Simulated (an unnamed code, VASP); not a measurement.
# SnO2: VASP beside the unnamed code, part 2 of 2

Aim: how closely do two programs agree when they are given the same cell, functional and k mesh? The cell is taken from a series of runs on this material, whose earlier steps may have relaxed, scaled, displaced or heated it; both programs get it as it stands.

VASP 6.6.1 and the unnamed code.

So far. Step 3 (VASP: single point, LDA, pair 1): The run ends at a pressure of 8.45 GPa, with forces up to 0.020 eV/Å.

## (5) the unnamed code: single point, LDA, pair 2

Level of this step: the unnamed code beside VASP: Kohn-Sham DFT, plane waves, LDA (unnamed code).

With cell and atoms fixed, the geometry can't cause a difference; cores, projectors, grids and the points listed under the comparison can. The cell compared in this pair holds 141.46 Å³, against 134.48 Å³ for the pair before.

The cell is taken from a series of runs on this material, whose earlier steps may have relaxed, scaled, displaced or heated it; both programs get it as it stands.

input.yaml

```yaml
crystal:
  lattice:
    - [4.7114704392, 0.0, 0.0]
    - [0.0, 5.7221576688, 0.0]
    - [0.0, 0.0, 5.24711425]
  atoms:
    - { symbol: Sn, position: [0.5, 0.6653189711, 0.75] }
    - { symbol: Sn, position: [0.0, 0.8346810289, 0.25] }
    - { symbol: Sn, position: [0.5, 0.3346810289, 0.25] }
    - { symbol: Sn, position: [0.0, 0.1653189711, 0.75] }
    - { symbol: O, position: [0.7297859458, 0.6070302987, 0.0783479184] }
    - { symbol: O, position: [0.2297859458, 0.8929697013, 0.9216520816] }
    - { symbol: O, position: [0.7702140542, 0.8929697013, 0.5783479184] }
    - { symbol: O, position: [0.2702140542, 0.6070302987, 0.4216520816] }
    - { symbol: O, position: [0.7297859458, 0.3929697013, 0.5783479184] }
    - { symbol: O, position: [0.2297859458, 0.1070302987, 0.4216520816] }
    - { symbol: O, position: [0.7702140542, 0.1070302987, 0.0783479184] }
    - { symbol: O, position: [0.2702140542, 0.3929697013, 0.9216520816] }
kpoints:
  mp_grid: { grid: [6, 4, 4] }
  band_path:
    path:
      - [0.0, 0.0, 0.0]
      - [0.5, 0.0, 0.0]
      - [0.5, 0.5, 0.0]
      - [0.0, 0.5, 0.0]
      - [0.0, 0.0, 0.5]
      - [0.5, 0.0, 0.5]
      - [0.5, 0.5, 0.5]
      - [0.0, 0.5, 0.5]
      - [0.4, 0.0, 0.0]
    npoints: 1
hamiltonian:
  xc: lda
  pseudopotentials: { kind: paw, paw: { folder: soft_1 }, xc_functional: pbe }
scf:
  occupations: { method: fermi_dirac, width: 0.02 }
  n_extra_bands: 8
output:
  eigenvalues: true
  forces: true
  stress: true
  write_density: true
  write_potential: true
  elf: true
  volumetric_format: npy
```

On the command line:

```sh
$ dft run input.yaml --threads 2 --pin off --max-ram 92160MiB --backend cuda --events-out ev --progress --plain --runs-dir out --devices 1 --max-vram 13GiB
```

Numbers of over 12 decimals in the logs are rounded to 6 here.

Output:

```text
[...]
GPUs: using 1 of 1 available (devices: 1).
[...]
GPU FFT provider: cuFFT
GPU libraries: cuBLAS 13.8.2, cuFFT 12.4.0, cuSOLVER 12.3.4
Crystal: 12 atoms, lattice volume = 141.461 Å³
Basis set: ecut = 420 eV, 2745 PW (Γ)
Bands: 60, of which v1, the nominal top of the filled ones, is band 52 counted from 1 (51 counted from 0)
Symmetry: 8 space group operations
[...]
k-point 0: bands = [... 48 lower, 8.4550, 8.9048, 8.9320, 9.0396, 10.3987, 15.1368, 15.2297, 15.7124, ... 4 higher]
  k-point 1: bands = [... 48 lower, 8.4659, 8.8969, 8.9208, 8.9328, 11.6471, 14.8096, 15.1089, 15.5708, ... 4 higher]
  k-point 2: bands = [... 48 lower, 8.8110, 8.8110, 8.8897, 8.8897, 13.4675, 13.4675, 15.1301, 15.1301, ... 4 higher]
  k-point 35: bands = [... 48 lower, 8.6935, 8.6935, 8.6935, 8.6935, 14.4093, 14.4093, 14.4093, 14.4093, ... 4 higher]
[key lines of the parts left out:]
SCF converged after 8 iterations
Free energy (F): -27960.914281 eV
Fermi energy:    9.747579 eV
P = ⅓ Tr σ = -3.0547 GPa (-30.547 kbar)
```

It took 9.1 s on 1 × NVIDIA H100 80GB HBM3 (shared by up to 6 runs) with 2 threads of AMD EPYC 7R13 (Zen 3), shared host; peak memory 1 GiB.

## (6) VASP: single point, LDA, pair 2

The same cell, functional (in two slightly different forms), mesh and smearing now go to VASP, with its own data sets.

INCAR

```
SYSTEM = SnO2
PREC = Accurate
ENCUT = 600
EDIFF = 1E-06
NELM = 120
ISMEAR = -1
SIGMA = 0.02
LREAL = .FALSE.
ALGO = Normal
GGA = PW92
NBANDS = 64
LORBIT = 11
LWAVE = .FALSE.
LCHARG = .FALSE.
ISIF = 2
LASPH = .TRUE.
GGA_COMPAT = .FALSE.
EFERMI = MIDGAP
KPAR = 2
```

POSCAR

```
SnO2
1.0
    4.7114704392      0.0000000000      0.0000000000
    0.0000000000      5.7221576688      0.0000000000
    0.0000000000      0.0000000000      5.2471142500
Sn O
4 8
Direct
    0.5000000000      0.6653189711      0.7500000000
    0.0000000000      0.8346810289      0.2500000000
    0.5000000000      0.3346810289      0.2500000000
    0.0000000000      0.1653189711      0.7500000000
    0.7297859458      0.6070302987      0.0783479184
    0.2297859458      0.8929697013      0.9216520816
    0.7702140542      0.8929697013      0.5783479184
    0.2702140542      0.6070302987      0.4216520816
    0.7297859458      0.3929697013      0.5783479184
    0.2297859458      0.1070302987      0.4216520816
    0.7702140542      0.1070302987      0.0783479184
    0.2702140542      0.3929697013      0.9216520816
```

KPOINTS

```
Automatic mesh
0
Gamma
6 4 4
0 0 0
```

PAW data sets: Sn_d and O (LDA family, release 64).

On the command line:

```sh
$ mpirun -np 2 vasp_std
```

Output:

```text
[banner, memory and clock lines left out]
running    2 mpi-ranks, on    1 nodes
[...]
[... a notice as in an earlier step ...]

 LDA part: xc-table for (Slater(with rela. corr.)+PW92), standard interpolation
 POSCAR, INCAR and KPOINTS ok, starting setup
[...]
entering main loop
       N       E                     dE             d eps       ncg     rms          rms(c)
DAV:   1     0.169232107946E+04    0.16923E+04   -0.52942E+04  5344   0.283E+03
DAV:   2     0.287377788513E+03   -0.14049E+04   -0.13302E+04  4744   0.867E+02
DAV:   3    -0.648034299031E+02   -0.35218E+03   -0.34258E+03  5080   0.299E+02
DAV:   4    -0.958719223979E+02   -0.31068E+02   -0.30735E+02  5752   0.977E+01
[...]
DAV:  12    -0.844931684948E+02   -0.24478E-04   -0.20579E-04  6088   0.799E-02    0.293E-02
DAV:  13    -0.844931546883E+02    0.13806E-04   -0.52706E-05  6616   0.742E-02    0.247E-03
DAV:  14    -0.844931552821E+02   -0.59375E-06   -0.58260E-06  4448   0.113E-02
   1 F= -.84493155E+02 E0= -.84493155E+02  d E =-.120554E-15
```

Parts of OUTCAR (step 6):

```text
  Total       -1.7349644     -1.6805590     -2.3263742      0.0000000      0.0000000      0.0000000
  in kB      -19.6500806    -19.0338893    -26.3483449      0.0000000      0.0000000      0.0000000
  external PRESSURE =     -21.6774383 kB  Pullay stress =       0.0000000 kB

 POSITION                                       TOTAL-FORCE (eV/Angst)
 -----------------------------------------------------------------------------------
      2.35574      3.80706      3.93534        -0.000000      0.022485      0.000000
      0.00000      4.77618      1.31178        -0.000000     -0.022485      0.000000
      2.35574      1.91510      1.31178        -0.000000     -0.022485      0.000000
      0.00000      0.94598      3.93534        -0.000000      0.022485      0.000000
      3.43836      3.47352      0.41110         0.012400     -0.014712      0.002178
      1.08263      5.10971      4.83601         0.012400      0.014712     -0.002178
      3.62884      5.10971      3.03466        -0.012400      0.014712      0.002178
      1.27311      3.47352      2.21246        -0.012400     -0.014712     -0.002178
      3.43836      2.24863      3.03466         0.012400      0.014712      0.002178
      1.08263      0.61244      2.21246         0.012400     -0.014712     -0.002178
      3.62884      0.61244      0.41110        -0.012400     -0.014712      0.002178
      1.27311      2.24863      4.83601        -0.012400      0.014712     -0.002178
 -----------------------------------------------------------------------------------
    total drift:                                0.000000      0.000000      0.000000

  FREE ENERGIE OF THE ION-ELECTRON SYSTEM (eV)
  ---------------------------------------------------
  free  energy   TOTEN  =       -84.4931552821 eV

  energy  without entropy=      -84.4931552821  energy(sigma->0) =      -84.49315528

[... 1 part as in an earlier step ...]

[... 2 further parts left out ...]
[key lines of the parts left out:]
E-fermi :   6.3711
```

The run ends at a pressure of -2.17 GPa, with forces up to 0.022 eV/Å.

## (7) Comparison

The two programs side by side:

| quantity | unnamed code | VASP | difference |
| --- | --- | --- | --- |
| pressure (GPa) | -3.05 | -2.17 | -0.89 |
| gap on the k mesh (eV) | 1.336 | 1.366 | -0.030 |

The largest component of a force difference here is 17 meV/Å. A gap on the mesh is an upper bound, since the band edges may lie between its points.

## (8) VASP: single point, LDA, pair 3

A single point takes one fixed geometry, so differences don't come from the geometry; what else differs is listed under the comparison. The cell compared in this pair holds 142.89 Å³, against 141.46 Å³ for the pair before.

INCAR is that of step 6.

POSCAR

```
SnO2
1.0
    4.7351461700      0.0000000000      0.0000000000
    0.0000000000      5.7509122300      0.0000000000
    0.0000000000      0.0000000000      5.2471142500
Sn O
4 8
Direct
    0.5000000000      0.6652672226      0.7500000000
    0.0000000000      0.8347327774      0.2500000000
    0.5000000000      0.3347327774      0.2500000000
    0.0000000000      0.1652672226      0.7500000000
    0.7290539279      0.6074963148      0.0787383220
    0.2290539279      0.8925036852      0.9212616780
    0.7709460721      0.8925036852      0.5787383220
    0.2709460721      0.6074963148      0.4212616780
    0.7290539279      0.3925036852      0.5787383220
    0.2290539279      0.1074963148      0.4212616780
    0.7709460721      0.1074963148      0.0787383220
    0.2709460721      0.3925036852      0.9212616780
```

KPOINTS is that of step 6.

On the command line:

```sh
$ mpirun -np 2 vasp_std
```

Output:

```text
[... set-up lines as in an earlier step ...]
 entering main loop
       N       E                     dE             d eps       ncg     rms          rms(c)
DAV:   1     0.168470287360E+04    0.16847E+04   -0.52871E+04  5328   0.282E+03
DAV:   2     0.285479983812E+03   -0.13992E+04   -0.13246E+04  4752   0.866E+02
DAV:   3    -0.646741886049E+02   -0.35015E+03   -0.34125E+03  5016   0.299E+02
DAV:   4    -0.957804481818E+02   -0.31106E+02   -0.30763E+02  5784   0.979E+01
[...]
DAV:  12    -0.844695672118E+02   -0.22377E-04   -0.19572E-04  6120   0.792E-02    0.290E-02
DAV:  13    -0.844695548076E+02    0.12404E-04   -0.44070E-05  6640   0.656E-02    0.334E-03
DAV:  14    -0.844695552946E+02   -0.48700E-06   -0.53454E-06  4648   0.113E-02
   1 F= -.84469555E+02 E0= -.84469555E+02  d E =-.162962E-14
```

OUTCAR, selected parts (step 8):

```text
  Total       -3.5688517     -3.6518601     -3.5345566      0.0000000      0.0000000      0.0000000
  in kB      -40.0173595    -40.9481286    -39.6328108      0.0000000      0.0000000      0.0000000
  external PRESSURE =     -40.1994330 kB  Pullay stress =       0.0000000 kB

 POSITION                                       TOTAL-FORCE (eV/Angst)
 -----------------------------------------------------------------------------------
      2.36757      3.82589      3.93534         0.000000      0.023516      0.000000
      0.00000      4.80047      1.31178         0.000000     -0.023516      0.000000
      2.36757      1.92502      1.31178         0.000000     -0.023516      0.000000
      0.00000      0.95044      3.93534         0.000000      0.023516      0.000000
      3.45218      3.49366      0.41315         0.016586     -0.006819      0.005868
      1.08460      5.13271      4.83397         0.016586      0.006819     -0.005868
      3.65054      5.13271      3.03671        -0.016586      0.006819      0.005868
      1.28297      3.49366      2.21041        -0.016586     -0.006819     -0.005868
      3.45218      2.25725      3.03671         0.016586      0.006819      0.005868
      1.08460      0.61820      2.21041         0.016586     -0.006819     -0.005868
      3.65054      0.61820      0.41315        -0.016586     -0.006819      0.005868
      1.28297      2.25725      4.83397        -0.016586      0.006819     -0.005868
 -----------------------------------------------------------------------------------
    total drift:                               -0.000000      0.000000     -0.000000

  FREE ENERGIE OF THE ION-ELECTRON SYSTEM (eV)
  ---------------------------------------------------
  free  energy   TOTEN  =       -84.4695552946 eV

  energy  without entropy=      -84.4695552946  energy(sigma->0) =      -84.46955529

[... 1 part as in an earlier step ...]

[... 2 further parts left out ...]
[key lines of the parts left out:]
E-fermi :   6.1969
```

The run ends at a pressure of -4.02 GPa, with forces up to 0.024 eV/Å.

## (9) the unnamed code: single point, LDA, pair 3

The same cell, functional (in two slightly different forms), mesh and smearing now go to the unnamed code, which takes its cutoff from its data sets.

The cell is taken from a series of runs on this material, whose earlier steps may have relaxed, scaled, displaced or heated it; both programs get it as it stands.

input.yaml, the sections that differ from step 5:

```yaml
crystal:
  lattice:
    - [4.73514617, 0.0, 0.0]
    - [0.0, 5.75091223, 0.0]
    - [0.0, 0.0, 5.24711425]
  atoms:
    - { symbol: Sn, position: [0.5, 0.6652672226, 0.75] }
    - { symbol: Sn, position: [0.0, 0.8347327774, 0.25] }
    - { symbol: Sn, position: [0.5, 0.3347327774, 0.25] }
    - { symbol: Sn, position: [0.0, 0.1652672226, 0.75] }
    - { symbol: O, position: [0.7290539279, 0.6074963148, 0.078738322] }
    - { symbol: O, position: [0.2290539279, 0.8925036852, 0.921261678] }
    - { symbol: O, position: [0.7709460721, 0.8925036852, 0.578738322] }
    - { symbol: O, position: [0.2709460721, 0.6074963148, 0.421261678] }
    - { symbol: O, position: [0.7290539279, 0.3925036852, 0.578738322] }
    - { symbol: O, position: [0.2290539279, 0.1074963148, 0.421261678] }
    - { symbol: O, position: [0.7709460721, 0.1074963148, 0.078738322] }
    - { symbol: O, position: [0.2709460721, 0.3925036852, 0.921261678] }
# kpoints, hamiltonian, scf, output: as in step 5
```

On the command line:

```sh
$ dft run input.yaml --threads 2 --pin off --max-ram 92160MiB --backend cuda --events-out ev --progress --plain --runs-dir out --devices 1 --max-vram 13GiB
```

Output:

```text
[...]
GPUs: using 1 of 1 available (devices: 1).
[...]
GPU FFT provider: cuFFT
GPU libraries: cuBLAS 13.8.2, cuFFT 12.4.0, cuSOLVER 12.3.4
Crystal: 12 atoms, lattice volume = 142.886 Å³
Basis set: ecut = 420 eV, 2809 PW (Γ)
Bands: 60, of which v1, the nominal top of the filled ones, is band 52 counted from 1 (51 counted from 0)
Symmetry: 8 space group operations
[...]
k-point 0: bands = [... 48 lower, 8.2914, 8.7546, 8.7752, 8.8846, 10.1405, 14.8722, 14.9645, 15.5269, ... 4 higher]
  k-point 1: bands = [... 48 lower, 8.3183, 8.7410, 8.7576, 8.7792, 11.4019, 14.5466, 14.8494, 15.3466, ... 4 higher]
  k-point 2: bands = [... 48 lower, 8.6640, 8.6640, 8.7263, 8.7263, 13.2147, 13.2147, 14.8885, 14.8885, ... 4 higher]
  k-point 35: bands = [... 48 lower, 8.5433, 8.5433, 8.5433, 8.5433, 14.1522, 14.1522, 14.1522, 14.1522, ... 4 higher]
[key lines of the parts left out:]
SCF converged after 8 iterations
Free energy (F): -27960.880228 eV
Fermi energy:    9.540445 eV
P = ⅓ Tr σ = -4.8616 GPa (-48.616 kbar)
```

Elapsed: 11 s, on 1 × NVIDIA H100 80GB HBM3 (shared by up to 6 runs) with 2 threads of AMD EPYC 7R13 (Zen 3), shared host; peak memory 1 GiB.

## (10) Side by side

Both answers:

| quantity | unnamed code | VASP | difference |
| --- | --- | --- | --- |
| pressure (GPa) | -4.86 | -4.02 | -0.84 |
| gap on the k mesh (eV) | 1.233 | 1.263 | -0.030 |

The largest component of a force difference here is 18 meV/Å. A gap on the mesh is an upper bound, since the band edges may lie between its points.

## (11) What came out

| Property | Result |
| --- | --- |
| difference in pressure (single point, LDA, pair 1) | -1.1 GPa |
| r.m.s. force difference (single point, LDA, pair 1) | 12 meV/Å |
| difference in gap on the k mesh (single point, LDA, pair 2) | -0.030 eV |
| r.m.s. force difference (single point, LDA, pair 2) | 10 meV/Å |
| difference in pressure (single point, LDA, pair 2) | -0.89 GPa |
| difference in gap on the k mesh (single point, LDA, pair 3) | -0.030 eV |
| r.m.s. force difference (single point, LDA, pair 3) | 10 meV/Å |
| difference in pressure (single point, LDA, pair 3) | -0.84 GPa |

The difference in pressure is -1.1 GPa (single point, LDA, pair 1), beyond the 1 GPa picked in this series as the mark of a large difference. What causes the difference of the single point, LDA, pair 1 pair stays open here. 5 further pairs of this series are not shown here. Such differences can come from data sets, numerical settings and the points named under the comparisons, not from the functional's error against experiment.

[Lines on the potential files, build, host, timing and source positions are cut from VASP's logs without a mark.]

[Logs are printed without paths, hosts, clocks, repeated set-up lines and the standing remarks that a program may print on its own settings, such as how far it seeks lower states.]

[Hosts, paths, dates, database ids (printed as entryN), source tags and the programs' standing remarks are cut or masked in the printed files.]

[VASP runs that did not converge can be left out without a line of their own.]
